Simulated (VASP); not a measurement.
# Co (P-1) in VASP: a series of runs

The runs below take Co through xc static, phonons, with PW91, PBE.

Everything below comes from runs of VASP 6.6.1. Logs are shortened: lines on timing, memory, paths and dates and some standing lists are left out, and cuts for length are marked.

### 1 Starting point

The typed cell holds 2 atoms: a = 2.472 Å, b = 2.472 Å, c = 4.021 Å, α = 90.00°, β = 90.00°, γ = 120.00°.

### 2 Xc static, PW91, collinear spin, ferromagnetic start

File POSCAR.step1:

```
Co
1.0
    2.4964767416      0.0000000000      0.0000000000
   -1.2482383708      2.1620122782      0.0000000000
    0.0000000000      0.0000000000      4.0609599771
Co
2
Direct
    0.6666666667      0.3333333333      0.7500000000
    0.3333333333      0.6666666667      0.2500000000
```

File POSCAR.step2:

```
Co
1.0
    2.4719999032      0.0000000000      0.0000000000
   -1.2359999516      2.1408147143      0.0000000000
    0.0000000000      0.0000000000      4.0211440800
Co
2
Direct
    0.6666666700      0.3333333300      0.7500000000
    0.3439260800      0.6772594200      0.2605927500
```

File INCAR:

```
  ALGO = Normal
  EDIFF = 1E-7
  ENCUT = 520
  GGA = 91
  GGA_COMPAT = F
  ISIF = 2
  ISMEAR = 1
  ISPIN = 2
  KPAR = 2
  LASPH = T
  LCHARG = F
  LMAXMIX = 4
  LORBIT = 11
  LREAL = F
  LWAVE = F
  MAGMOM = 2 2
  NBANDS = 20
  NELM = 150
  PREC = Accurate
  SIGMA = 0.1
  VOSKOWN = 0
```

File KPOINTS:

```
k-points
0
Gamma
  14 14 8
```

Potentials or basis: VASP PAW PBE potentials, release 64 (Co).

Launch:

```
cat potpaw_PBE.64/Co/POTCAR > POTCAR
cp POSCAR.step1 POSCAR
mpirun -np 2 vasp_std > vasp.out
rm WAVECAR CHG
cp POSCAR.step2 POSCAR
mpirun -np 2 vasp_std > vasp.out
```

OUTCAR:

```text
EDIFF = 1E-7
   ENCUT = 520
   GGA = 91
   ISIF = 2
   ISMEAR = 1
   ISPIN = 2
   LASPH = T
   LORBIT = 11
   LREAL = F
   NELM = 150
   PREC = Accurate

 ion  position               nearest neighbor table
   1  0.667  0.333  0.750-   2 2.42   2 2.43   2 2.44   2 2.49   2 2.50   2 2.51
   2  0.344  0.677  0.261-   1 2.42   1 2.43   1 2.44   1 2.49   1 2.50   1 2.51

  LATTYP: Found a hexagonal cell.
 ALAT       =     2.4719999032
 C/A-ratio  =     1.6266764715

  Lattice vectors:

 A1 = (   2.4719999032,   0.0000000000,   0.0000000000)
 A2 = (  -1.2359999516,   2.1408147143,   0.0000000000)
 A3 = (   0.0000000000,   0.0000000000,   4.0211440800)

Analysis of symmetry for initial positions (statically):
=====================================================================
 Subroutine PRICEL returns:
 Original cell was already a primitive cell.

 Routine SETGRP: Setting up the symmetry group for a
 hexagonal supercell.

 Subroutine GETGRP returns: Found  2 space group operations
 (whereof  1 operations were pure point group operations)
 out of a pool of 24 trial point group operations.

The static configuration has the point symmetry C_1 .
 The point group associated with its full space group is S_2 .

Analysis of symmetry for dynamics (positions and initial velocities):
=====================================================================
 Subroutine PRICEL returns:
 Original cell was already a primitive cell.

 Routine SETGRP: Setting up the symmetry group for a
 hexagonal supercell.

 Subroutine GETGRP returns: Found  2 space group operations
 (whereof  1 operations were pure point group operations)
 out of a pool of 24 trial point group operations.

The dynamic configuration has the point symmetry C_1 .
 The point group associated with its full space group is S_2 .

Analysis of structural, dynamic, and magnetic symmetry:
=====================================================================
 Subroutine PRICEL returns:
 Original cell was already a primitive cell.

 Routine SETGRP: Setting up the symmetry group for a
 hexagonal supercell.

 Subroutine GETGRP returns: Found  2 space group operations
 (whereof  1 operations were pure point group operations)
 out of a pool of 24 trial point group operations.

The overall configuration has the point symmetry C_1 .
 The point group associated with its full space group is S_2 .

[... 115 lines left out ...]
   ISMEAR =     1;   SIGMA  =   0.10  broadening in eV -4-tet -1-fermi 0-gaus
   EFERMI_NEDOS =   21; number of points for ismear=-14 and -15
   IALGO  =     38    algorithm
   IMIX   =      4    mixing-type and parameters
     AMIX     =   0.40;   BMIX     =  1.00
     AMIX_MAG =   1.60;   BMIX_MAG =  1.00
  volume/ion in A,a.u.               =      10.64        71.80
  Fermi-wavevector in a.u.,A,eV,Ry     =   1.548246  2.925761 32.614055  2.397065
  Thomas-Fermi vector in A             =   2.653224
   LORBIT       =     11    0 simple, 1 ext, 2 COOP (PROOUT), +10 PAW based schemes
   GGA     = 91    functional components
   LHFCALC =     F    Hartree Fock is set to
   AEXX    =    0.0000 exact exchange contribution
   IVDW    =     0    specifies the selected vdW correction
   LEPSILON=     F    determine dielectric tensor
   LRPA    =     F    only Hartree local field effects (RPA)

   CSHIFT  =0.1000    complex shift for real part using Kramers Kronig

   OMEGAMAX=  -1.0    maximum frequency
 spin polarized calculation
 Methfessel and Paxton  Order N= 1 SIGMA  =   0.10
  energy-cutoff  :      520.00
  volume of cell :       21.28
 maximum number of plane-waves:       588
   NGX =  9   NGY =  9   NGZ = 15

 number of electron      17.9999997 magnetization       3.0380019

 Free energy of the ion-electron system (eV)
  ---------------------------------------------------
  ext. energy  EPLUGINS =         0.00000000
  ---------------------------------------------------
  free energy    TOTEN  =       -13.97753014 eV

  energy without entropy =      -13.97803786  energy(sigma->0) =      -13.97769938

 E-fermi :  10.4757     XC(G=0): -13.5375

 val. band max:       10.4739612602   @ k =   0.3571  -0.1429  -0.3750
 cond. band min:      10.4759660109   @ k =   0.3571  -0.2143   0.3750
 fundamental gap:      0.0020047508
 Fermi energy:        10.4757365352

 spin component 1

 k-point     1 :       0.0000    0.0000    0.0000
  band No.  band energies     occupation
      1       1.4966      1.00000
      2       5.3030      1.00000
      3       7.8854      1.00000
      4       7.9311      1.00000
      5       7.9495      1.00000
      6       8.2414      1.00000
[... 541 lines left out ...]
     19      36.5112      0.00000
     20      39.4455      0.00000

 [... further k-points ...]

 spin component 2

 k-point     1 :       0.0000    0.0000    0.0000
  band No.  band energies     occupation
      1       1.5202      1.00000
      2       6.1633      1.00000
      3       9.3469      1.00000
      4       9.4005      1.00000
      5       9.4245      1.00000
      6       9.7560      1.00000
[... 541 lines left out ...]
     19      36.4139      0.00000
     20      39.6642      0.00000

 [... further k-points ...]
[... 5 lines left out ...]
  --------------------------------------------------------------------------------------
  -------------------------------------------------------------------------------------
  Total        0.4244025      0.5250086      0.2921039     -0.0300992      0.0203991      0.0113907
  in kB       31.9529825     39.5275415     21.9923064     -2.2661464      1.5358315      0.8575996
  external PRESSURE =      31.1576101 kB  Pullay stress =       0.0000000 kB

 VOLUME and BASIS-vectors are now :
 -----------------------------------------------------------------------------
  energy-cutoff  :      520.00
  volume of cell :       21.28
      direct lattice vectors                 reciprocal lattice vectors
     2.471999903  0.000000000  0.000000000     0.404530760  0.233555943  0.000000000
    -1.235999952  2.140814714  0.000000000     0.000000000  0.467111887  0.000000000
     0.000000000  0.000000000  4.021144080     0.000000000  0.000000000  0.248685444

 POSITION                                       TOTAL-FORCE (eV/Angst)
 -----------------------------------------------------------------------------------
      1.23600      0.71360      3.01586         0.036559      0.063344      0.325527
      0.01309      1.44989      1.04788        -0.036559     -0.063344     -0.325527
 -----------------------------------------------------------------------------------
    total drift:                               -0.000013     -0.000022      0.000040

  FREE ENERGIE OF THE ION-ELECTRON SYSTEM (eV)
  ---------------------------------------------------
  free  energy   TOTEN  =       -13.9775301441 eV

  energy  without entropy=      -13.9780378590  energy(sigma->0) =      -13.97769938

 total charge

# of ion       s       p       d       tot
------------------------------------------
    1        0.494   0.531   7.296   8.321
    2        0.494   0.531   7.296   8.321
--------------------------------------------------
tot          0.988   1.062  14.592  16.642

 magnetization (x)

# of ion       s       p       d       tot
------------------------------------------
    1       -0.016  -0.052   1.601   1.533
    2       -0.016  -0.052   1.601   1.533
--------------------------------------------------
tot         -0.031  -0.104   3.201   3.067
```

OUTCAR.step1:

```text
EDIFF = 1E-7
   ENCUT = 520
   GGA = 91
   ISIF = 2
   ISMEAR = 1
   ISPIN = 2
   LASPH = T
[... 1366 lines left out ...]

  energy  without entropy=      -13.9838196622  energy(sigma->0) =      -13.98345719

 total charge

# of ion       s       p       d       tot
------------------------------------------
    1        0.481   0.505   7.276   8.262
    2        0.481   0.505   7.276   8.262
--------------------------------------------------
tot          0.962   1.009  14.552  16.523

 magnetization (x)

# of ion       s       p       d       tot
------------------------------------------
    1       -0.016  -0.052   1.618   1.551
    2       -0.016  -0.052   1.618   1.551
--------------------------------------------------
tot         -0.031  -0.103   3.237   3.102
```

It took 4.7 min on 2 MPI ranks of Intel Xeon Platinum 8488C (Sapphire Rapids), shared host; peak memory 0.51 GiB.

What came out:

```yaml
Free_energy: -13.9775 eV
Pressure: 3.1 GPa
Largest_force: 0.334 eV/Å
Band_gap_on_the_k_mesh: none (metal or under the smearing width)
Net_moment: 3.04 μB per cell
Site_moments: Co +1.53 μB
Valence_electrons_inside_the_program's_atomic_spheres: Co 8.32
```

Forces on the atoms (eV/Å):
```
Co   0.037  0.063  0.326
Co  -0.037 -0.063 -0.326
```

Levels at points of the mesh, in eV from the Fermi level:
Spin up:
```
           k point  band 9  band 10  band 11  band 12  band 13  band 14
(0.00, 0.00, 0.00)   -1.79    -0.75    -0.67    -0.09     6.50    22.29
(0.50, 0.00, 0.00)   -0.49    -0.40     1.39     3.58     9.69    10.46
(0.00, 0.50, 0.00)   -0.51    -0.39     1.52     3.43     9.90    10.69
(0.50, 0.50, 0.00)   -0.50    -0.40     1.45     3.51     9.80    10.57
```
Spin down:
```tsv
k point	band 3	band 4	band 5	band 6	band 7	band 8	band 9	band 10	band 11	band 12
(0.00, 0.00, 0.00)	-1.13	-1.08	-1.05	-0.72	-0.70	-0.26	-0.17	-0.11	0.96	1.03
(0.50, 0.00, 0.00)	-3.40	-1.80	-1.21	-1.05	-0.70	1.14	1.25	1.29	2.51	4.46
(0.00, 0.50, 0.00)	-3.34	-1.86	-1.20	-1.18	-0.73	1.13	1.24	1.31	2.62	4.32
(0.50, 0.50, 0.00)	-3.37	-1.83	-1.20	-1.12	-0.72	1.14	1.25	1.30	2.56	4.39
```

Caveat: the PAW data sets were made with another functional, which shifts forces and pressure a little.

### 3 Xc static, PW91, collinear spin, ferromagnetic start

POSCAR.step1 is that of step 2.

POSCAR.step2 is that of step 2.

Changes to INCAR since step 2:

```diff
@@ -20,2 +20,2 @@
   SIGMA = 0.1
-  VOSKOWN = 0
+  VOSKOWN = 1
```

KPOINTS is that of step 2.

Potentials or basis: VASP PAW PBE potentials, release 64 (Co).

Launch:

```
cat potpaw_PBE.64/Co/POTCAR > POTCAR
cp POSCAR.step1 POSCAR
mpirun -np 2 vasp_std > vasp.out
rm WAVECAR CHG
cp POSCAR.step2 POSCAR
mpirun -np 2 vasp_std > vasp.out
```

OUTCAR:

```text
EDIFF = 1E-7
   ENCUT = 520
   GGA = 91
   ISIF = 2
   ISMEAR = 1
   ISPIN = 2
   LASPH = T
   LORBIT = 11
   LREAL = F
   NELM = 150
   PREC = Accurate

 ion  position               nearest neighbor table
   1  0.667  0.333  0.750-   2 2.42   2 2.43   2 2.44   2 2.49   2 2.50   2 2.51
   2  0.344  0.677  0.261-   1 2.42   1 2.43   1 2.44   1 2.49   1 2.50   1 2.51

  LATTYP: Found a hexagonal cell.
 ALAT       =     2.4719999032
[... 1332 lines left out ...]
  in kB       34.8460513     41.8364702     24.9650149     -2.0990342      1.5560912      0.8660485
  external PRESSURE =      33.8825121 kB  Pullay stress =       0.0000000 kB

 VOLUME and BASIS-vectors are now :
 -----------------------------------------------------------------------------
  energy-cutoff  :      520.00
  volume of cell :       21.28
      direct lattice vectors                 reciprocal lattice vectors
     2.471999903  0.000000000  0.000000000     0.404530760  0.233555943  0.000000000
    -1.235999952  2.140814714  0.000000000     0.000000000  0.467111887  0.000000000
     0.000000000  0.000000000  4.021144080     0.000000000  0.000000000  0.248685444

 POSITION                                       TOTAL-FORCE (eV/Angst)
 -----------------------------------------------------------------------------------
      1.23600      0.71360      3.01586         0.036347      0.063373      0.319838
      0.01309      1.44989      1.04788        -0.036347     -0.063373     -0.319838
 -----------------------------------------------------------------------------------
    total drift:                               -0.000013     -0.000022      0.000040

  FREE ENERGIE OF THE ION-ELECTRON SYSTEM (eV)
  ---------------------------------------------------
  free  energy   TOTEN  =       -14.0229246125 eV

  energy  without entropy=      -14.0231410721  energy(sigma->0) =      -14.02299677

 total charge

# of ion       s       p       d       tot
------------------------------------------
    1        0.494   0.532   7.295   8.321
    2        0.494   0.532   7.295   8.321
--------------------------------------------------
tot          0.989   1.064  14.590  16.642

 magnetization (x)

# of ion       s       p       d       tot
------------------------------------------
    1       -0.016  -0.055   1.617   1.546
    2       -0.016  -0.055   1.617   1.546
--------------------------------------------------
tot         -0.032  -0.109   3.234   3.093
```

OSZICAR.step1:

```text
N       E                     dE             d eps       ncg     rms          rms(c)
DAV:   1     0.850656486822E+02    0.85066E+02   -0.82869E+03 10168   0.124E+03
DAV:   2    -0.114465353252E+02   -0.96512E+02   -0.86754E+02  9728   0.214E+02
DAV:   3    -0.159899217821E+02   -0.45434E+01   -0.43291E+01 10984   0.562E+01
DAV:   4    -0.160594389195E+02   -0.69517E-01   -0.69467E-01 11788   0.614E+00
DAV:   5    -0.160614530576E+02   -0.20141E-02   -0.20140E-02 11184   0.986E-01    0.146E+01
DAV:   6    -0.144850480576E+02    0.15764E+01   -0.74503E+00 10928   0.554E+01    0.671E+00
DAV:   7    -0.140653262810E+02    0.41972E+00   -0.11835E+00 11160   0.204E+01    0.362E+00
DAV:   8    -0.140441985830E+02    0.21128E-01   -0.14264E-02 12992   0.117E+00    0.161E+00
DAV:   9    -0.140308297574E+02    0.13369E-01   -0.24254E-03 15804   0.868E-01    0.413E-01
DAV:  10    -0.140299383840E+02    0.89137E-03   -0.52059E-04 12104   0.249E-01    0.659E-02
DAV:  11    -0.140299581992E+02   -0.19815E-04   -0.41908E-05 13296   0.934E-02    0.300E-02
DAV:  12    -0.140299595211E+02   -0.13219E-05   -0.69946E-06 10400   0.268E-02    0.158E-02
DAV:  13    -0.140299586936E+02    0.82749E-06   -0.15453E-06 13852   0.134E-02    0.781E-03
DAV:  14    -0.140299588662E+02   -0.17255E-06   -0.25651E-07 10348   0.441E-03    0.340E-03
DAV:  15    -0.140299584564E+02    0.40977E-06   -0.11501E-08  5048   0.163E-03    0.613E-04
DAV:  16    -0.140299584307E+02    0.25712E-07   -0.30793E-09  4952   0.516E-04
   1 F= -.14029958E+02 E0= -.14030016E+02  d E =0.173982E-03  mag=     3.1147
```

Run time: 4.7 min. Hardware: 2 MPI ranks of Intel Xeon Platinum 8488C (Sapphire Rapids), shared host; peak memory 0.51 GiB.

Results:

* Free energy: -14.0229 eV
* Pressure: 3.4 GPa
* Largest force: 0.328 eV/Å
* Band gap on the k mesh: none (metal or under the smearing width)
* Net moment: 3.06 μB per cell
* Site moments: Co +1.55 μB
* Valence electrons inside the program's atomic spheres: Co 8.32

Forces on the atoms (eV/Å):
```
Co   0.036  0.063  0.320
Co  -0.036 -0.063 -0.320
```

Caveat: the PAW data sets were made with another functional, which shifts forces and pressure a little.

[end of part 1 of 2]
